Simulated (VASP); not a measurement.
Si27BC28 (a cell with a defect): relaxation of the atoms with PBE

Si27BC28 (a cell with a defect):

```
B Si C
1.0
     1.54659    8.03635    0.00000
    -7.73298   -2.67878    0.00000
     0.00000    0.00000   10.12658
B Si C
1 27 28
Cartesian
  -4.6870 0.8986 9.4427
  -1.5466 0.8929 9.4972
  -3.0932 3.5717 9.4972
  -6.1864 -1.7859 9.4972
  0.0000 3.5717 9.4972
  -1.5466 6.2505 9.4972
  -6.1864 3.5717 9.4972
  -6.1864 1.7859 4.4339
  -3.0932 1.7859 4.4339
  -4.6398 4.4646 4.4339
  0.0000 1.7859 4.4339
  -1.5466 4.4646 4.4339
  -4.6398 -0.8929 4.4339
  0.0000 7.1434 4.4339
  -6.1864 0.0000 6.9661
  -3.0932 0.0000 6.9661
  -4.6398 2.6788 6.9661
  0.0000 0.0000 6.9661
  -1.5466 2.6788 6.9661
  -3.0932 5.3576 6.9661
  0.0000 5.3576 6.9661
  -6.1864 0.0000 1.9028
  -3.0932 0.0000 1.9028
  -4.6398 2.6788 1.9028
  0.0000 0.0000 1.9028
  -1.5466 2.6788 1.9028
  -3.0932 5.3576 1.9028
  0.0000 5.3576 1.9028
  -4.6089 0.8571 7.6023
  -1.5466 0.8929 7.5930
  -3.0932 3.5717 7.5930
  -6.1864 -1.7859 7.5930
  0.0000 3.5717 7.5930
  -1.5466 6.2505 7.5930
  -6.1864 3.5717 7.5930
  -6.1864 1.7859 2.5297
  -3.0932 1.7859 2.5297
  -4.6398 4.4646 2.5297
  0.0000 1.7859 2.5297
  -1.5466 4.4646 2.5297
  -4.6398 -0.8929 2.5297
  0.0000 7.1434 2.5297
  -6.1864 0.0000 5.0678
  -3.0932 0.0000 5.0678
  -4.6398 2.6788 5.0678
  0.0000 0.0000 5.0678
  -1.5466 2.6788 5.0678
  -3.0932 5.3576 5.0678
  0.0000 5.3576 5.0678
  -6.1972 0.0292 10.1144
  -3.0850 0.0805 10.0513
  -4.6198 2.6362 0.0969
  0.0000 0.0000 0.0045
  -1.5466 2.6788 0.0045
  -3.0932 5.3576 0.0045
  0.0000 5.3576 0.0045
```

```yaml
Program: VASP 6.6.1
Task: relaxation of the atoms
Functional: PBE
Potentials_or_basis: VASP PAW PBE potentials, release 64 (B, Si, C)
Cutoff: 450 eV
k_mesh: 2 × 2 × 2
Occupations: gaussian, width 0.01 eV
Spin: no spin polarisation
Monkhorst-Pack_mesh: no
```

```
Energy gained by relaxing    : 15.4 meV/atom
Ionic steps                  : 12
Largest force after relaxing : 0.017 eV/Å
Band gap on the k mesh       : 2.10 eV, indirect (least direct gap 2.47 eV)
```

Forces on the atoms (eV/Å):
```
B    0.002 -0.002  0.003
Si  -0.005 -0.002  0.001
Si  -0.010 -0.004  0.002
Si   0.004 -0.003 -0.002
Si   0.004 -0.005  0.007
Si   0.007  0.001 -0.005
Si   0.004 -0.001 -0.003
Si  -0.004  0.008  0.002
Si   0.005  0.003 -0.009
Si  -0.005  0.006  0.000
Si   0.007 -0.005  0.005
Si  -0.004  0.010 -0.001
Si  -0.007 -0.011  0.003
Si   0.005  0.001  0.000
Si   0.005  0.003  0.000
Si  -0.002 -0.001  0.014
Si   0.003 -0.008  0.000
Si  -0.002  0.004 -0.003
Si   0.004  0.002  0.003
Si   0.005  0.003 -0.005
Si  -0.011  0.013  0.000
Si   0.002 -0.008 -0.004
Si  -0.001 -0.008  0.007
Si  -0.001 -0.004 -0.013
Si   0.002 -0.001  0.004
Si   0.003 -0.002 -0.001
Si  -0.003  0.002 -0.001
Si   0.004  0.010 -0.004
C   -0.005  0.009 -0.003
C    0.002  0.001 -0.011
C    0.000 -0.003 -0.009
C   -0.007  0.003 -0.004
C    0.000  0.006 -0.001
C   -0.005 -0.004 -0.009
C    0.000  0.005 -0.012
C    0.006  0.000  0.002
C   -0.001  0.000  0.011
C   -0.007  0.001  0.005
C    0.003 -0.001  0.005
C   -0.001 -0.004 -0.004
C   -0.001 -0.002  0.002
C   -0.003  0.000  0.007
C   -0.002  0.002 -0.003
C   -0.001 -0.002  0.003
C    0.004  0.000 -0.002
C   -0.005  0.008 -0.002
C    0.013 -0.002 -0.006
C   -0.002 -0.007  0.000
C   -0.009  0.009 -0.002
C    0.006 -0.005  0.002
C   -0.002  0.001 -0.003
C    0.003 -0.009  0.006
C   -0.001 -0.006  0.013
C    0.007 -0.004  0.000
C    0.002  0.000  0.012
C   -0.003  0.001  0.008
```

Step by step:
| step | energy change (eV) | largest force (eV/Å) | pressure (GPa) |
| --- | --- | --- | --- |
| 1 | 0.0000 | 3.3721 | 1.20 |
| 2 | -0.5165 | 1.8807 | 0.89 |
| 3 | -0.6368 | 0.9965 | 0.88 |
| 4 | -0.8230 | 0.3575 | 0.68 |
| 5 | -0.8260 | 0.3061 | 0.66 |
| 6 | -0.8515 | 0.2033 | 0.62 |
| 7 | -0.8528 | 0.1675 | 0.62 |
| 8 | -0.8604 | 0.0710 | 0.61 |
| 9 | -0.8606 | 0.0718 | 0.61 |
| 10 | -0.8624 | 0.0486 | 0.61 |
| 11 | -0.8624 | 0.0460 | 0.61 |
| 12 | -0.8631 | 0.0173 | 0.60 |

Final structure:
```cif
data_structure
_symmetry_space_group_name_H-M 'P 1'
_symmetry_Int_Tables_number 1
_cell_length_a 8.1838
_cell_length_b 8.1838
_cell_length_c 10.1266
_cell_angle_alpha 90.000
_cell_angle_beta 90.000
_cell_angle_gamma 120.000
_cell_volume 587.36
loop_
_atom_site_label
_atom_site_type_symbol
_atom_site_fract_x
_atom_site_fract_y
_atom_site_fract_z
_atom_site_occupancy
B1 B 0.33355 0.66675 0.93812 1
Si1 Si 0.19131 0.24312 0.93832 1
Si2 Si 0.61478 0.52494 0.93829 1
Si3 Si 0.05223 0.80903 0.93834 1
Si4 Si 0.47532 0.08976 0.93824 1
Si5 Si 0.91056 0.38557 0.93831 1
Si6 Si 0.75719 0.94817 0.93835 1
Si7 Si 0.52341 0.90412 0.43772 1
Si8 Si 0.38072 0.47655 0.43775 1
Si9 Si 0.80779 0.76173 0.43754 1
Si10 Si 0.23821 0.04607 0.43751 1
Si11 Si 0.66663 0.33329 0.43758 1
Si12 Si 0.09588 0.61926 0.43768 1
Si13 Si 0.95395 0.19212 0.43750 1
Si14 Si 0.28657 0.85372 0.69193 1
Si15 Si 0.14622 0.43278 0.69184 1
Si16 Si 0.56718 0.71338 0.69198 1
Si17 Si 0.99994 0.99992 0.68849 1
Si18 Si 0.42837 0.28522 0.68845 1
Si19 Si 0.85684 0.57157 0.68848 1
Si20 Si 0.71469 0.14303 0.68845 1
Si21 Si 0.28670 0.85476 0.18303 1
Si22 Si 0.14550 0.43186 0.18298 1
Si23 Si 0.56833 0.71355 0.18307 1
Si24 Si 0.00013 0.00003 0.18687 1
Si25 Si 0.42808 0.28497 0.18726 1
Si26 Si 0.85712 0.57212 0.18725 1
Si27 Si 0.71523 0.14309 0.18726 1
C1 C 0.33328 0.66659 0.76199 1
C2 C 0.19051 0.23796 0.74981 1
C3 C 0.61861 0.52332 0.74982 1
C4 C 0.04746 0.80942 0.74982 1
C5 C 0.47659 0.09519 0.74976 1
C6 C 0.90478 0.38132 0.74980 1
C7 C 0.76199 0.95248 0.74986 1
C8 C 0.52411 0.90485 0.24967 1
C9 C 0.38094 0.47608 0.24964 1
C10 C 0.80753 0.76186 0.24870 1
C11 C 0.23829 0.04564 0.24869 1
C12 C 0.66681 0.33337 0.24968 1
C13 C 0.09539 0.61924 0.24963 1
C14 C 0.95457 0.19259 0.24866 1
C15 C 0.28600 0.85621 0.50213 1
C16 C 0.14376 0.42974 0.50207 1
C17 C 0.57019 0.71396 0.50216 1
C18 C 0.99992 0.99993 0.50002 1
C19 C 0.42826 0.28527 0.50023 1
C20 C 0.85701 0.57172 0.50021 1
C21 C 0.71471 0.14292 0.50021 1
C22 C 0.28959 0.84486 0.99586 1
C23 C 0.15547 0.44464 0.99587 1
C24 C 0.55571 0.71080 0.99586 1
C25 C 0.00025 0.00008 0.99976 1
C26 C 0.42774 0.28287 0.00021 1
C27 C 0.85551 0.57263 0.00017 1
C28 C 0.71744 0.14483 0.00018 1
```

Levels at points of the mesh, in eV from the valence-band top:
| k point | band 110 | band 111 | band 112 | band 113 | band 114 | band 115 |
| --- | --- | --- | --- | --- | --- | --- |
| (0.00, 0.00, 0.00) | -0.07 | 0.00 | 0.00 | 3.36 | 3.42 | 3.42 |
| (0.50, 0.00, 0.00) | -0.53 | -0.47 | -0.37 | 2.10 | 2.29 | 3.30 |
| (0.00, 0.50, 0.00) | -0.53 | -0.47 | -0.37 | 2.10 | 2.29 | 3.30 |
| (0.50, 0.50, 0.00) | -0.53 | -0.47 | -0.37 | 2.10 | 2.29 | 3.30 |
| (0.00, 0.00, 0.50) | -0.36 | -0.11 | -0.11 | 3.74 | 3.76 | 3.76 |
| (0.50, 0.00, 0.50) | -0.84 | -0.79 | -0.59 | 2.46 | 2.63 | 3.31 |
| (0.00, 0.50, 0.50) | -0.84 | -0.79 | -0.59 | 2.46 | 2.63 | 3.31 |
| (0.50, 0.50, 0.50) | -0.84 | -0.79 | -0.59 | 2.46 | 2.63 | 3.31 |

Core levels (eV, on the scale of the bands):
```
atom                           levels
 1 B                        1s -164.9
2 Si  1s -1771.6, 2s -125.4, 2p -81.5
3 Si  1s -1771.6, 2s -125.4, 2p -81.5
4 Si  1s -1771.6, 2s -125.4, 2p -81.5
5 Si  1s -1771.6, 2s -125.4, 2p -81.5
6 Si  1s -1771.6, 2s -125.4, 2p -81.5
```

Wall time 12 min on 8 MPI ranks on AMD EPYC 7R43 64-Core Processor (Zen 3), on a shared host, peak memory 0.31 GiB a rank.

Caveat: the k mesh is coarse (spacing up to 0.44 Å⁻¹), so the values aren't converged; the cell is charged against a uniform background, so pressure and absolute levels hang on convention; the cutoff is under 1.25 times the usual one of these potentials, so pressure, stress and relaxed cells hold a basis-set (Pulay) error. PBE gaps usually lie below the measured ones, often by a third to a half.
